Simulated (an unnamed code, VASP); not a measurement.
# H19C27O4 (amorphous poly(ether ketone) at 500 K) in two plane-wave programs

Wanted: the spread between two codes on one cell, functional and k mesh. The cell is taken from a series of runs on this material, whose earlier steps may have relaxed, scaled, displaced or heated it; both programs get it as it stands.

Method: plane waves, with VASP 6.6.1 beside it; RPBE with D3(BJ), in the unnamed code.

## (1) The structure

The cell holds 200 atoms: 108 C, 16 O and 76 H. Cell: a = 13.558 Å, b = 13.558 Å, c = 13.558 Å, α = 90.0°, β = 90.0°, γ = 90.0°. As first built, before any earlier steps moved the atoms or strained the cell (in the runner's words): 2 poly(ether ketone) chains of 4 units placed at random, at 1.09 g/cm^3; overlaps pushed apart, then 20 ps at 800 K with MMFF94 bonds, angles, torsions, charges and radii (Halgren, J. Comput. Chem. 17, 490 (1996)) in harmonic and 12-6 forms; charges of ions scaled by 0.8. Snapshot after 30 ps at 500 K and fixed volume.

## (2) VASP: single point, RPBE with D3(BJ)

A single point takes one fixed geometry, so differences don't come from the geometry; what else differs is listed under the comparison.

Lines of VASP's logs that name or quote its potential files are left out.

INCAR

```
SYSTEM = H19C27O4
PREC = Accurate
ENCUT = 600
EDIFF = 1E-06
NELM = 120
ISMEAR = 0
SIGMA = 0.01
LREAL = Auto
ALGO = Normal
GGA = RP
IVDW = 12
NBANDS = 442
LORBIT = 11
LWAVE = .FALSE.
LCHARG = .FALSE.
ISIF = 2
LASPH = .TRUE.
GGA_COMPAT = .FALSE.
EFERMI = MIDGAP
```

POSCAR

```
H19C27O4
1.0
   13.5576000000      0.0000000000      0.0000000000
    0.0000000000     13.5576000000      0.0000000000
    0.0000000000      0.0000000000     13.5576000000
C O H
108 16 76
Direct
    0.8269900000      0.5188000000      0.0098800000
    0.9295900000      0.5541100000      0.0323900000
    0.9502100000      0.6014900000      0.1221500000
    0.0448000000      0.6356400000      0.1432300000
    0.1222700000      0.6210700000      0.0758000000
    0.1022300000      0.5725600000      0.9864500000
    0.0071000000      0.5407000000      0.9649100000
    0.2257800000      0.6486000000      0.1002800000
    0.2415300000      0.7206900000      0.1821900000
    0.1916900000      0.8113900000      0.1842100000
    0.2082600000      0.8784300000      0.2602400000
    0.2710100000      0.8525400000      0.3380900000
    0.3196200000      0.7614600000      0.3384000000
    0.3068000000      0.6974400000      0.2589200000
    0.3472900000      0.9159400000      0.4864600000
    0.4455500000      0.8932900000      0.4643000000
    0.5153600000      0.8953500000      0.5392000000
    0.4888700000      0.9176100000      0.6370000000
    0.3904900000      0.9432500000      0.6573300000
    0.3200700000      0.9434700000      0.5823100000
    0.5689000000      0.9168600000      0.7124700000
    0.5483100000      0.8861400000      0.8162700000
    0.6193500000      0.9084200000      0.8887100000
    0.6139400000      0.8666200000      0.9822100000
    0.5383600000      0.7995800000      0.0029600000
    0.4623000000      0.7823000000      0.9353400000
    0.4680900000      0.8253900000      0.8419600000
    0.5583500000      0.6484300000      0.0880000000
    0.5600800000      0.5948900000      0.9997000000
    0.5684000000      0.4927300000      0.0033600000
[... 164 atom lines left out ...]
    0.7509900000      0.0500200000      0.4436700000
    0.0629900000      0.1102600000      0.4291500000
    0.0968900000      0.9309300000      0.4254500000
    0.8019500000      0.3104000000      0.4288300000
    0.7542200000      0.2093800000      0.4995700000
    0.7564900000      0.2032900000      0.3668100000
```

KPOINTS

```
Automatic mesh
0
Gamma
1 1 1
0 0 0
```

The projector-augmented-wave data sets are C, O and H (PBE family, release 64).

Command:

```console
$ export OMP_NUM_THREADS=3
$ mpirun -np 1 vasp_gam
```

Numbers of over 12 decimals in the logs are rounded to 6 here.

Output:

```text
[banner, memory and clock lines left out]
running    1 mpi-ranks, on    1 nodes
[...]
Offloading initialized ...    1 GPUs detected
[...]
|                                                                             |
|               ----> ADVICE to this user running VASP <----                  |
|                                                                             |
|     You enforced a specific xc type in the INCAR file but a different       |
|     [... a line on the potential file left out ...]
|     I HOPE YOU KNOW WHAT YOU ARE DOING!                                     |
|                                                                             |

 LDA part: xc-table for (Slater+PW92), standard interpolation
 POSCAR, INCAR and KPOINTS ok, starting setup
[...]
entering main loop
       N       E                     dE             d eps       ncg     rms          rms(c)
DAV:   1     0.491618578418E+04    0.49162E+04   -0.33769E+05   900   0.141E+03
DAV:   2    -0.834438335983E+03   -0.57506E+04   -0.54652E+04  1134   0.311E+02
DAV:   3    -0.140772062295E+04   -0.57328E+03   -0.56693E+03  1088   0.100E+02
DAV:   4    -0.142336537187E+04   -0.15645E+02   -0.15573E+02  1112   0.186E+01
[...]
DAV:  19    -0.131386174338E+04    0.66085E-05   -0.94651E-06  1000   0.664E-03    0.361E-03
DAV:  20    -0.131386174154E+04    0.18402E-05   -0.48026E-06   936   0.449E-03    0.220E-03
DAV:  21    -0.131386174061E+04    0.93150E-06   -0.87630E-07   752   0.231E-03
   1 F= -.13554049E+04 E0= -.13554049E+04  d E =0.000000E+00
```

From OUTCAR (step 2):

```text
  FREE ENERGIE OF THE ION-ELECTRON SYSTEM (eV)
  ---------------------------------------------------
  free  energy   TOTEN  =     -1355.4048849619 eV

  energy  without entropy=    -1355.4048849619  energy(sigma->0) =    -1355.40488496
```

The run ends at a pressure of -0.19 GPa, with forces up to 0.46 eV/Å.

## (3) the unnamed code: single point, RPBE with D3(BJ)

The unnamed code runs on its default PAW (the set named soft_2) files.

The same cell, functional and mesh now go to the unnamed code, which takes its cutoff from its data sets.

input.yaml

```yaml
crystal:
  lattice:
    - [13.5576, 0.0, 0.0]
    - [0.0, 13.5576, 0.0]
    - [0.0, 0.0, 13.5576]
  atoms:
    - { symbol: C, position: [0.82699, 0.5188, 0.00988] }
    - { symbol: C, position: [0.92959, 0.55411, 0.03239] }
    - { symbol: C, position: [0.95021, 0.60149, 0.12215] }
    - { symbol: C, position: [0.0448, 0.63564, 0.14323] }
    - { symbol: C, position: [0.12227, 0.62107, 0.0758] }
    - { symbol: C, position: [0.10223, 0.57256, 0.98645] }
    - { symbol: C, position: [0.0071, 0.5407, 0.96491] }
    - { symbol: C, position: [0.22578, 0.6486, 0.10028] }
    - { symbol: O, position: [0.29673, 0.61087, 0.05698] }
    - { symbol: C, position: [0.24153, 0.72069, 0.18219] }
    - { symbol: C, position: [0.19169, 0.81139, 0.18421] }
    - { symbol: C, position: [0.20826, 0.87843, 0.26024] }
    - { symbol: C, position: [0.27101, 0.85254, 0.33809] }
    - { symbol: C, position: [0.31962, 0.76146, 0.3384] }
    - { symbol: C, position: [0.3068, 0.69744, 0.25892] }
    - { symbol: O, position: [0.27418, 0.91961, 0.41563] }
    - { symbol: C, position: [0.34729, 0.91594, 0.48646] }
    - { symbol: C, position: [0.44555, 0.89329, 0.4643] }
    - { symbol: C, position: [0.51536, 0.89535, 0.5392] }
    - { symbol: C, position: [0.48887, 0.91761, 0.637] }
    - { symbol: C, position: [0.39049, 0.94325, 0.65733] }
    - { symbol: C, position: [0.32007, 0.94347, 0.58231] }
    - { symbol: C, position: [0.5689, 0.91686, 0.71247] }
    - { symbol: O, position: [0.65449, 0.93705, 0.68751] }
    - { symbol: C, position: [0.54831, 0.88614, 0.81627] }
    - { symbol: C, position: [0.61935, 0.90842, 0.88871] }
    - { symbol: C, position: [0.61394, 0.86662, 0.98221] }
    - { symbol: C, position: [0.53836, 0.79958, 0.00296] }
    - { symbol: C, position: [0.4623, 0.7823, 0.93534] }
    - { symbol: C, position: [0.46809, 0.82539, 0.84196] }
[... 164 atom lines left out ...]
    - { symbol: H, position: [0.75099, 0.05002, 0.44367] }
    - { symbol: H, position: [0.06299, 0.11026, 0.42915] }
    - { symbol: H, position: [0.09689, 0.93093, 0.42545] }
    - { symbol: H, position: [0.80195, 0.3104, 0.42883] }
    - { symbol: H, position: [0.75422, 0.20938, 0.49957] }
    - { symbol: H, position: [0.75649, 0.20329, 0.36681] }
kpoints:
  mp_grid: { grid: [1, 1, 1] }
hamiltonian:
  xc: rpbe
  dispersion: d3bj
scf:
  occupations: { method: fixed }
output:
  forces: true
  stress: true
  populations: true
  dos:
    method: { smearing: { sigma: 0.1 } }
    de: 0.1
    projected: { site_lists: { C: [C], H: [H], O: [O] } }
  eigenvalues: true
  write_density: true
  write_potential: true
  volumetric_format: npy
```

Command:

```console
$ dft run input.yaml --threads 4 --pin off --max-ram 8192MiB --backend cpu --events-out ev --progress --plain --runs-dir out
```

Output:

```text
Engine: dft, aarch64-unknown-linux-gnu
Pseudopotentials: kind: paw
Pseudopotential: C, paw, valence charge 4, recommended cutoff 420 eV (normal), C.paw
Pseudopotential: O, paw, valence charge 6, recommended cutoff 420 eV (normal), O.paw
Pseudopotential: H, paw, valence charge 1, recommended cutoff 420 eV (normal), H.paw
Functional definition: RPBE
  parameter kappa = 0.804
  parameter beta = 0.066725
  exchange = rpbe_x(kappa = kappa, mu = beta*pi^2/3)
  correlation = pbe_c(beta = beta)
Crystal: 200 atoms, lattice volume = 2492.002 Å³
Basis set: ecut = 420 eV, 48693 PW (Γ), exchange–correlation on 192×192×192 points (8 copies of the dense FFT grid, shifted against one another)
Bands: 502, of which v1, the nominal top of the filled ones, is band 302 counted from 1 (301 counted from 0)
Symmetry: 1 space group operations
Space group: P1 (ITA 1), of the structure as read, at distance tolerance 1.4e-4 Å
k-points: 1
Non-local potential: C, projectors of the file, l = 0: 2, l = 1: 2, l = 2: 1
Non-local potential: O, projectors of the file, l = 0: 2, l = 1: 2, l = 2: 1
Non-local potential: H, projectors of the file, l = 0: 2, l = 1: 1
PAW form: soft (Blöchl's): semilocal exchange-correlation on the pseudo side does not see the compensation charge
PAW frozen core: C, regenerated for the run's functional, and the local potential with it (the file was generated under x = pbe(κ = 0.804, μ = 0.219515), c = pbe(β = 0.066725))
PAW frozen core: O, regenerated for the run's functional, and the local potential with it (the file was generated under x = pbe(κ = 0.804, μ = 0.219515), c = pbe(β = 0.066725))
PAW one-centre angular grid: C, 110 points (default); XC on 64 Gauss nodes
PAW one-centre angular grid: O, 110 points (default); XC on 64 Gauss nodes
PAW one-centre angular grid: H, 110 points (default); XC on 64 Gauss nodes
Initial density: superposition of atomic densities (neutral atoms: chi_scale 0, normalization atom), corrected by the library's trained network
Initial wavefunctions: pseudopotential atomic-orbital guess
Functional: x = rpbe, c = pbe(β = 0.066725)
SCF iter   1: F=—  HF=-37593.555919 eV  |F-HF|=—  |Δ(HF+E_count)|=         —  Δρ=5.85e-3  dr2=8.52e-1  ethr=1.77e-3  ⟨swp⟩=5.0  Hψ=1763  notcnv=0  defer=198
preconditioner: auto → Resta (q_TF=auto, 2.154 Å⁻¹)  ε∞=2.5  [insulator: Δε(μ)=2.633 eV  Ē_g=14.871 eV  n_scr=436 (ndim 8)  ℏωp=18.0 eV  f_vac=0.293  ε∞_Penn≈2.5]
SCF iter   2: F=—  HF=-37593.439960 eV  |F-HF|=—  |Δ(HF+E_count)|=   1.16e-1  Δρ=2.80e-3  dr2=1.50e-1  ethr=1.41e-4  ⟨swp⟩=2.0  Hψ=873  notcnv=0  defer=198
SCF iter   3: F=—  HF=-37593.443813 eV  |F-HF|=—  |Δ(HF+E_count)|=   3.85e-3  Δρ=1.46e-3  dr2=5.04e-2  ethr=2.48e-5  ⟨swp⟩=2.0  Hψ=606  notcnv=0  defer=198
SCF iter   4: F=—  HF=-37593.437949 eV  |F-HF|=—  |Δ(HF+E_count)|=   5.86e-3  Δρ=6.66e-4  dr2=1.09e-2  ethr=8.34e-6  ⟨swp⟩=2.0  Hψ=606  notcnv=0  defer=198
SCF iter   5: F=—  HF=-37593.434281 eV  |F-HF|=—  |Δ(HF+E_count)|=   3.67e-3  Δρ=1.81e-4  dr2=9.06e-4  ethr=1.80e-6  ⟨swp⟩=2.0  Hψ=606  notcnv=0  defer=198
SCF iter   6: F=—  HF=-37593.433729 eV  |F-HF|=—  |Δ(HF+E_count)|=   5.53e-4  Δρ=8.94e-5  dr2=2.16e-4  ethr=1.50e-7  ⟨swp⟩=2.0  Hψ=612  notcnv=0  defer=193
SCF iter   7: F=—  HF=-37593.433662 eV  |F-HF|=—  |Δ(HF+E_count)|=   6.70e-5  Δρ=3.03e-5  dr2=3.12e-5  ethr=3.57e-8  ⟨swp⟩=2.0  Hψ=612  notcnv=0  defer=192
SCF iter   8: F=—  HF=-37593.433848 eV  |F-HF|=—  |Δ(HF+E_count)|=   1.86e-4  Δρ=1.45e-5  dr2=6.49e-6  ethr=5.17e-9  ⟨swp⟩=2.0  Hψ=804  notcnv=0  defer=192
SCF iter   9: F=—  HF=-37593.433851 eV  |F-HF|=—  |Δ(HF+E_count)|=   3.80e-6  Δρ=8.50e-6  dr2=2.10e-6  ethr=1.07e-9  ⟨swp⟩=2.0  Hψ=604  notcnv=0  defer=192
SCF iter  10: F=—  HF=-37593.433852 eV  |F-HF|=—  |Δ(HF+E_count)|=   1.17e-6  Δρ=2.31e-6  dr2=2.33e-7  ethr=3.47e-10  ⟨swp⟩=2.0  Hψ=609  notcnv=0  defer=192
SCF iter  11: F=-37593.433853 eV  HF=-37593.433853 eV  |F-HF|=5.49e-8  |Δ(HF+E_count)|=   3.53e-7  Δρ=1.02e-6  dr2=4.52e-8  ethr=1.66e-11  ⟨swp⟩=25.0  Hψ=4903  notcnv=0
SCF 1 converged in 11 iterations: F = -37593.433853 eV  dr2 = 4.52e-8
  greatest PAW one-centre occupation: 0.880 electrons in one spin orbital (limit 2), on the O atom at site 53 (counted from 0), in its partial waves of l = 0
[...]
--- Löwdin populations: 200 sites ---
  site symbol       q [e]
     0      C      4.4461
     1      C      3.9149
     2      C      4.1383
     3      C      4.1087
     4      C      4.0233
     5      C      4.0968
     6      C      4.1327
     7      C      3.6021
     8      O      6.3908
     9      C      4.0141
    10      C      4.1045
    11      C      4.1387
    12      C      3.7534
    13      C      4.1667
    14      C      4.0940
    15      O      6.2407
    16      C      3.7361
    17      C      4.1536
    18      C      4.0868
    19      C      4.0200
    20      C      4.1147
    21      C      4.1452
    22      C      3.6146
    23      O      6.3896
[...]
192      H      0.7876
   193      H      0.7982
   194      H      0.8100
   195      H      0.7943
   196      H      0.8065
   197      H      0.7698
   198      H      0.8195
   199      H      0.8086
  spilling = 0.012933 (of n_electrons = 604.000000)
```

Run time: 51 s. Hardware: 4 threads of Arm Neoverse V2, shared host; peak memory 3.3 GiB.

## (4) Differences

Known differences besides the potentials themselves: fixed occupations in the unnamed code, narrow Gaussian smearing in VASP; the cutoff is 420 eV in the unnamed code and 600 eV in VASP (PREC = Accurate, projectors in real space); the unnamed code makes its cores anew for this functional, VASP keeps those of its PBE data sets. Total energies have different zeros and are not compared.

The two programs side by side:

```tsv
quantity	unnamed code	VASP	difference
pressure (GPa)	-0.22	-0.19	-0.03
gap on the k mesh (eV)	2.361	2.353	+0.009
```

Forces on 7 of the 200 atoms, those with the largest forces and the largest differences (eV/Å; atoms numbered as in POSCAR):

```tsv
atom	unnamed code x, y, z	VASP x, y, z
C47	-0.003, 0.015, -0.023	0.150, 0.299, -0.273
C101	0.042, 0.025, -0.007	0.319, 0.255, 0.186
O113	0.002, -0.003, 0.000	0.272, -0.222, 0.250
O115	0.002, -0.004, 0.008	-0.155, -0.303, 0.273
O117	-0.002, 0.007, -0.002	0.153, 0.384, 0.121
O121	-0.004, -0.001, 0.001	0.089, -0.250, -0.333
O123	-0.028, -0.018, -0.008	-0.317, -0.259, -0.212
```

The forces differ by 72 meV/Å r.m.s., where the r.m.s. force is 0.007 eV/Å in the unnamed code and 0.073 eV/Å in VASP: the atoms lie near their places of rest in the unnamed code, so a percentage would say little (all taken over all components). A gap on the mesh is an upper bound, since the band edges may lie between its points.

## (5) Results

| Item | Value |
| --- | --- |
| r.m.s. force difference (single point, RPBE with D3(BJ)) | 72 meV/Å |

In words: The r.m.s. force difference is 72 meV/Å (single point, RPBE with D3(BJ)), beyond the 12 meV/Å picked in this series as the mark of a large difference. What causes the difference of the single point, RPBE with D3(BJ) pair stays open here. Such differences can come from data sets, numerical settings and the points named under the comparisons, not from the functional's error against experiment.

[Lines on the potential files, build, host, timing and source positions are cut from VASP's logs without a mark.]

[Logs are printed without paths, hosts, clocks, repeated set-up lines and the standing remarks that a program may print on its own settings, such as how far it seeks lower states.]

[Hosts, paths, dates, database ids (printed as entryN), source tags and the programs' standing remarks are cut or masked in the printed files.]

[VASP runs that did not converge can be left out without a line of their own.]

[The MMFF94 radii named for the starting cell were scaled by 0.96; in molecules described by MMFF94, hydrogen bound to N, O or S took a small fixed 12-6 site in their place.]
